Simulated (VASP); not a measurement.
# BaMg2 (P6_3/mmc) in VASP: relaxation of the atoms with r2SCAN

Aim: the relaxation of the atoms of BaMg2 with r2SCAN.

Program: VASP 6.6.1. These are calculated values, not measurements. Logs are shortened: lines on timing, memory, paths and dates and some standing lists are left out, and cuts for length are marked.

## 1. The cell of the first run

Symmetry: P6_3/mmc, No. 194, hexagonal system. The conventional cell has a = 6.726 Å, b = 6.726 Å, c = 10.626 Å, α = 90.00°, β = 90.00°, γ = 120.00°. Ba (site symmetry 3m) has 12 Mg at 3.82 to 3.95 Å and 4 Ba at 4.06 to 4.13 Å within 5.0 Å. Mg (site symmetry -3m) has 6 Mg at 3.25 Å and 6 Ba at 3.93 Å within 4.3 Å. Mg (site symmetry mm2) has 6 Mg at 3.24 to 3.49 Å and 6 Ba at 3.82 to 3.95 Å within 4.3 Å.

## 2. Relaxation of the atoms, r2SCAN

Input file POSCAR:

```
BaMg2
1.0
    6.7264077800      0.0000000000      0.0000000000
   -3.3632038900      5.8252400100      0.0000000000
    0.0000000000      0.0000000000     10.6258959900
Ba Mg
4 8
Direct
    0.3333333300      0.6666666700      0.0558588100
    0.6666666700      0.3333333300      0.5558588100
    0.3333333300      0.6666666700      0.4441411900
    0.6666666700      0.3333333300      0.9441411900
    0.0000000000      0.0000000000      0.0000000000
    0.0000000000      0.0000000000      0.5000000000
    0.8395363900      0.6790727900      0.2500000000
    0.1604636100      0.8395363900      0.7500000000
    0.3209272100      0.1604636100      0.2500000000
    0.1604636100      0.3209272100      0.7500000000
    0.8395363900      0.1604636100      0.2500000000
    0.6790727900      0.8395363900      0.7500000000
```

Input file INCAR.step1:

```
SYSTEM = BaMg2
PREC     = Accurate       ! precision mode
ENCUT    = 520            ! plane-wave cutoff, eV
ISMEAR   = -1             ! smearing method
SIGMA    = 0.1            ! smearing width, eV
LREAL    = .False.        ! projectors in reciprocal space
LASPH    = .True.         ! aspherical terms in the spheres
NELM     = 100            ! most SCF steps
GGA      = PE             ! functional
ALGO     = Normal         ! electronic algorithm
EDIFF    = 1E-4           ! SCF threshold, eV
LWAVE    = .True.         ! write WAVECAR
LCHARG   = .False.        ! write CHGCAR
KPAR     = 4
```

Input file INCAR.step2:

```
SYSTEM = BaMg2
PREC     = Accurate       ! precision mode
ENCUT    = 520            ! plane-wave cutoff, eV
EDIFF    = 1E-7           ! SCF threshold, eV
ISMEAR   = -1             ! smearing method
SIGMA    = 0.1            ! smearing width, eV
LREAL    = .False.        ! projectors in reciprocal space
LASPH    = .True.         ! aspherical terms in the spheres
NELM     = 100            ! most SCF steps
ALGO     = Normal         ! electronic algorithm
ISIF     = 2              ! what is computed and relaxed
LWAVE    = .False.        ! write WAVECAR
LCHARG   = .False.        ! write CHGCAR
METAGGA  = R2SCAN         ! meta-GGA
LMIXTAU  = .True.       
IBRION   = 2              ! ionic algorithm
NSW      = 50             ! ionic steps
EDIFFG   = -0.01          ! ionic threshold
ISTART   = 1            
KPAR     = 4
```

Input file KPOINTS:

```
regular mesh
0
Gamma
  6 6 4
  0 0 0
```

Potentials or basis: VASP PAW PBE potentials, release 64 (Ba_sv, Mg).

The run is started by

```sh
> cat potpaw_PBE.64/Ba_sv/POTCAR potpaw_PBE.64/Mg/POTCAR > POTCAR
> cp INCAR.step1 INCAR
> mpirun -np 4 vasp_std > vasp.out
> cp INCAR.step2 INCAR
> mpirun -np 4 vasp_std > vasp.out
```

OUTCAR:

```text
SYSTEM = BaMg2
   PREC = Accurate
   ENCUT = 520
   EDIFF = 1E-7
   ISMEAR = -1
   LREAL = .False.
   LASPH = .True.
   NELM = 100
   ISIF = 2
   METAGGA = R2SCAN
   IBRION = 2
   NSW = 50
   EDIFFG = -0.01
   ISTART = 1

 ion  position               nearest neighbor table
   1  0.333  0.667  0.056-   8 3.82  10 3.82  12 3.82   5 3.93   5 3.93   5 3.93   9 3.95  11 3.95
                            11 3.95   9 3.95   7 3.95   7 3.95   4 4.06   4 4.06   4 4.06   3 4.13
   2  0.667  0.333  0.556-  11 3.82   7 3.82   9 3.82   6 3.93   6 3.93   6 3.93  12 3.95   8 3.95
                             8 3.95  12 3.95  10 3.95  10 3.95   3 4.06   3 4.06   3 4.06   4 4.13
   3  0.333  0.667  0.444-   8 3.82  10 3.82  12 3.82   6 3.93   6 3.93   6 3.93   9 3.95  11 3.95
                            11 3.95   9 3.95   7 3.95   7 3.95   2 4.06   2 4.06   2 4.06   1 4.13
   4  0.667  0.333  0.944-  11 3.82   7 3.82   9 3.82   5 3.93   5 3.93   5 3.93  12 3.95   8 3.95
                             8 3.95  12 3.95  10 3.95  10 3.95   1 4.06   1 4.06   1 4.06   2 4.13
   5  0.000  0.000  0.000-   7 3.25  10 3.25   9 3.25  12 3.25  11 3.25   8 3.25   1 3.93   4 3.93
                             1 3.93   4 3.93   4 3.93   1 3.93
   6  0.000  0.000  0.500-   7 3.25  10 3.25   9 3.25  12 3.25  11 3.25   8 3.25   2 3.93   3 3.93
                             3 3.93   2 3.93   2 3.93   3 3.93
   7  0.840  0.679  0.250-   9 3.24  11 3.24   5 3.25   6 3.25  11 3.49   9 3.49   2 3.82   4 3.82
                             3 3.95   1 3.95   3 3.95   1 3.95
   8  0.160  0.840  0.750-  10 3.24  12 3.24   5 3.25   6 3.25  10 3.49  12 3.49   3 3.82   1 3.82
                             4 3.95   2 3.95   2 3.95   4 3.95
   9  0.321  0.160  0.250-   7 3.24  11 3.24   5 3.25   6 3.25   7 3.49  11 3.49   2 3.82   4 3.82
                             1 3.95   3 3.95   3 3.95   1 3.95
  10  0.160  0.321  0.750-   8 3.24  12 3.24   5 3.25   6 3.25  12 3.49   8 3.49   1 3.82   3 3.82
                             4 3.95   2 3.95   2 3.95   4 3.95
  11  0.840  0.160  0.250-   7 3.24   9 3.24   5 3.25   6 3.25   7 3.49   9 3.49   4 3.82   2 3.82
                             1 3.95   3 3.95   3 3.95   1 3.95
  12  0.679  0.840  0.750-  10 3.24   8 3.24   5 3.25   6 3.25  10 3.49   8 3.49   1 3.82   3 3.82
                             2 3.95   4 3.95   2 3.95   4 3.95

  LATTYP: Found a hexagonal cell.
 ALAT       =     6.7264077800
 C/A-ratio  =     1.5797281904

  Lattice vectors:

 A1 = (   6.7264077800,   0.0000000000,   0.0000000000)
 A2 = (  -3.3632038900,   5.8252400100,   0.0000000000)
 A3 = (   0.0000000000,   0.0000000000,  10.6258959900)

Analysis of symmetry for initial positions (statically):
=====================================================================
 Subroutine PRICEL returns:
 Original cell was already a primitive cell.

 Routine SETGRP: Setting up the symmetry group for a
 hexagonal supercell.

 Subroutine GETGRP returns: Found 24 space group operations
 (whereof 12 operations were pure point group operations)
 out of a pool of 24 trial point group operations.

The static configuration has the point symmetry D_3d.
[... 130 lines left out ...]
   NELM   =    100;   NELMIN=  2; NELMDL=  0     # of ELM steps
   EDIFF  = 0.1E-06   stopping-criterion for ELM
   LREAL  =      F    real-space projection
   EDIFFG = -.1E-01   stopping-criterion for IOM
   NSW    =     50    number of steps for IOM
   IBRION =      2    ionic relax: 0-MD 1-quasi-New 2-CG
   NFREE  =      1    steps in history (QN), initial steepest desc. (CG)
   ISIF   =      2    stress and relaxation
   ISYM   =      2    0-nonsym 1-usesym 2-fastsym
   POTIM  = 0.5000    time-step for ionic-motion
   TEBEG  =    0.0;   TEEND  =   0.0 temperature during run
   PSTRESS=    0.0 pullay stress
   NELECT =      56.0000    total number of electrons
   NUPDOWN=      -1.0000    fix difference up-down
   EMIN   =  10.00;   EMAX   =-10.00  energy-range for DOS
   EFERMI =   0.00;   METHOD = LEGACY
   ISMEAR =    -1;   SIGMA  =   0.10  broadening in eV -4-tet -1-fermi 0-gaus
   EFERMI_NEDOS =   21; number of points for ismear=-14 and -15
   IALGO  =     38    algorithm
   IMIX   =      4    mixing-type and parameters
     AMIX     =   0.40;   BMIX     =  1.00
     AMIX_MAG =   1.60;   BMIX_MAG =  1.00
  volume/ion in A,a.u.               =      34.70       234.14
  Fermi-wavevector in a.u.,A,eV,Ry     =   0.838784  1.585071  9.572489  0.703558
  Thomas-Fermi vector in A             =   1.952895
   LORBIT       =      0    0 simple, 1 ext, 2 COOP (PROOUT), +10 PAW based schemes
   METAGGA = R2SCAN    functional components
   LHFCALC =     F    Hartree Fock is set to
   AEXX    =    0.0000 exact exchange contribution
   IVDW    =     0    specifies the selected vdW correction
   LEPSILON=     F    determine dielectric tensor
   LRPA    =     F    only Hartree local field effects (RPA)
 conjugate gradient relaxation of ions
 non-spin polarized calculation
  energy-cutoff  :      520.00
  volume of cell :      416.35
 maximum number of plane-waves:     11259
   NGX = 25   NGY = 25   NGZ = 39

--------------------------------------- Ionic step        1  -------------------------------------------

 number of electron      55.9999996 magnetization

 Free energy of the ion-electron system (eV)
  ---------------------------------------------------
  ext. energy  EPLUGINS =         0.00000000
  ---------------------------------------------------
  free energy    TOTEN  =      -140.11283945 eV

  energy without entropy =     -139.80692779  energy(sigma->0) =     -139.95988362

------------------------ aborting loop because EDIFF is reached ----------------------------------------

  FORCE on cell =-STRESS in cart. coord.  units (eV):
  Direction    XX          YY          ZZ          XY          YZ          ZX
  --------------------------------------------------------------------------------------
  -------------------------------------------------------------------------------------
  Total       -1.0766397     -1.0766397     -1.1932342      0.0000000      0.0000000      0.0000000
  in kB       -4.1430330     -4.1430329     -4.5917022      0.0000000      0.0000000      0.0000000
  external PRESSURE =      -4.2925894 kB  Pullay stress =       0.0000000 kB
[... 79 lines left out ...]
--------------------------------------- Ionic step        3  -------------------------------------------

 number of electron      55.9999996 magnetization

 Free energy of the ion-electron system (eV)
  ---------------------------------------------------
  ext. energy  EPLUGINS =         0.00000000
  ---------------------------------------------------
  free energy    TOTEN  =      -140.11329424 eV

  energy without entropy =     -139.80835667  energy(sigma->0) =     -139.96082545

 E-fermi :   2.1231     XC(G=0):  -8.5502

 val. band max:        2.1187825223   @ k =   0.1667   0.1667   0.2500
 cond. band min:       2.1250855054   @ k =   0.3333   0.0000   0.5000
 fundamental gap:      0.0063029831
 Fermi energy:         2.1231442819

 k-point     1 :       0.0000    0.0000    0.0000
  band No.  band energies     occupation
      1     -27.3943      2.00000
      2     -27.3754      2.00000
      3     -27.3263      2.00000
      4     -27.3074      2.00000
      5     -12.3571      2.00000
      6     -12.3571      2.00000
[... 826 lines left out ...]
  FREE ENERGIE OF THE ION-ELECTRON SYSTEM (eV)
  ---------------------------------------------------
  free  energy   TOTEN  =      -140.1132942368 eV

  energy  without entropy=     -139.8083566662  energy(sigma->0) =     -139.96082545

 reached required accuracy - stopping structural energy minimisation
```

OUTCAR.step1:

```text
SYSTEM = BaMg2
   PREC = Accurate
   ENCUT = 520
   ISMEAR = -1
   LREAL = .False.
   LASPH = .True.
[... 1066 lines left out ...]
      0.00000      1.86948      7.96942         0.000000      0.037330     -0.000000
      5.10739      0.93474      2.65647        -0.032329      0.018665     -0.000000
      1.74419      4.89050      7.96942        -0.032329     -0.018665     -0.000000
 -----------------------------------------------------------------------------------
    total drift:                               -0.000026      0.000015     -0.000006

  FREE ENERGIE OF THE ION-ELECTRON SYSTEM (eV)
  ---------------------------------------------------
  free  energy   TOTEN  =       -20.8700912836 eV

  energy  without entropy=      -20.5353569911  energy(sigma->0) =      -20.70272414
```

OSZICAR.step1:

```text
N       E                     dE             d eps       ncg     rms          rms(c)
DAV:   1     0.377468914929E+03    0.37747E+03   -0.20754E+04  1470   0.126E+03
DAV:   2     0.244211955701E+02   -0.35305E+03   -0.34754E+03  2254   0.223E+02
DAV:   3    -0.193023459035E+02   -0.43724E+02   -0.43241E+02  1833   0.818E+01
DAV:   4    -0.211011634906E+02   -0.17988E+01   -0.17699E+01  2201   0.139E+01
DAV:   5    -0.211469688160E+02   -0.45805E-01   -0.45356E-01  1912   0.225E+00    0.537E+00
DAV:   6    -0.209126932877E+02    0.23428E+00   -0.59525E-01  1910   0.178E+00    0.302E+00
DAV:   7    -0.208748028656E+02    0.37890E-01   -0.37676E-01  2009   0.181E+00    0.638E-01
DAV:   8    -0.208698315809E+02    0.49713E-02   -0.46797E-02  1758   0.848E-01    0.102E-01
DAV:   9    -0.208700046466E+02   -0.17307E-03   -0.34112E-03  1900   0.166E-01    0.525E-02
DAV:  10    -0.208700912836E+02   -0.86637E-04   -0.28456E-04  1427   0.776E-02
   1 F= -.20870091E+02 E0= -.20702724E+02  d E =-.334734E+00
```

It took 7.4 min on 4 MPI ranks of Intel Xeon 6975P-C (Granite Rapids), shared host; peak memory 0.74 GiB.

What came out:

- Free energy: -140.1133 eV
- Energy gained by relaxing: 0.0 meV/atom
- Ionic steps: 3
- Pressure after relaxing: -0.4 GPa
- Largest force after relaxing: 0.009 eV/Å
- Band gap on the k mesh: zero (bands 28 and 29 overlap by 0.81 eV)

Forces on the atoms (eV/Å):
```
Ba   0.000  0.000  0.001
Ba   0.000  0.000  0.001
Ba   0.000  0.000 -0.001
Ba   0.000  0.000 -0.001
Mg   0.000  0.000  0.000
Mg   0.000  0.000  0.000
Mg   0.000  0.009  0.000
Mg  -0.008  0.004  0.000
Mg  -0.008 -0.004  0.000
Mg   0.000 -0.009  0.000
Mg   0.008 -0.004  0.000
Mg   0.008  0.004  0.000
```

Step by step:
| step | energy change (eV) | largest force (eV/Å) | pressure (GPa) |
| --- | --- | --- | --- |
| 1 | 0.0000 | 0.0233 | -0.43 |
| 2 | -0.0002 | 0.0195 | -0.43 |
| 3 | -0.0005 | 0.0088 | -0.43 |

Final structure:
```
Ba Mg
1.0
     6.72641    0.00000    0.00000
    -3.36320    5.82524    0.00000
     0.00000    0.00000   10.62590
Ba Mg
4 8
Direct
  0.33333 0.66667 0.05601
  0.66667 0.33333 0.55601
  0.33333 0.66667 0.44399
  0.66667 0.33333 0.94399
  0.00000 0.00000 0.00000
  0.00000 0.00000 0.50000
  0.83991 0.67982 0.25000
  0.16009 0.83991 0.75000
  0.32018 0.16009 0.25000
  0.16009 0.32018 0.75000
  0.83991 0.16009 0.25000
  0.67982 0.83991 0.75000
```

Caveat: the PAW data sets were made with another functional, which shifts forces and pressure a little; spin-orbit coupling is left out, which moves the levels of the heavy elements.
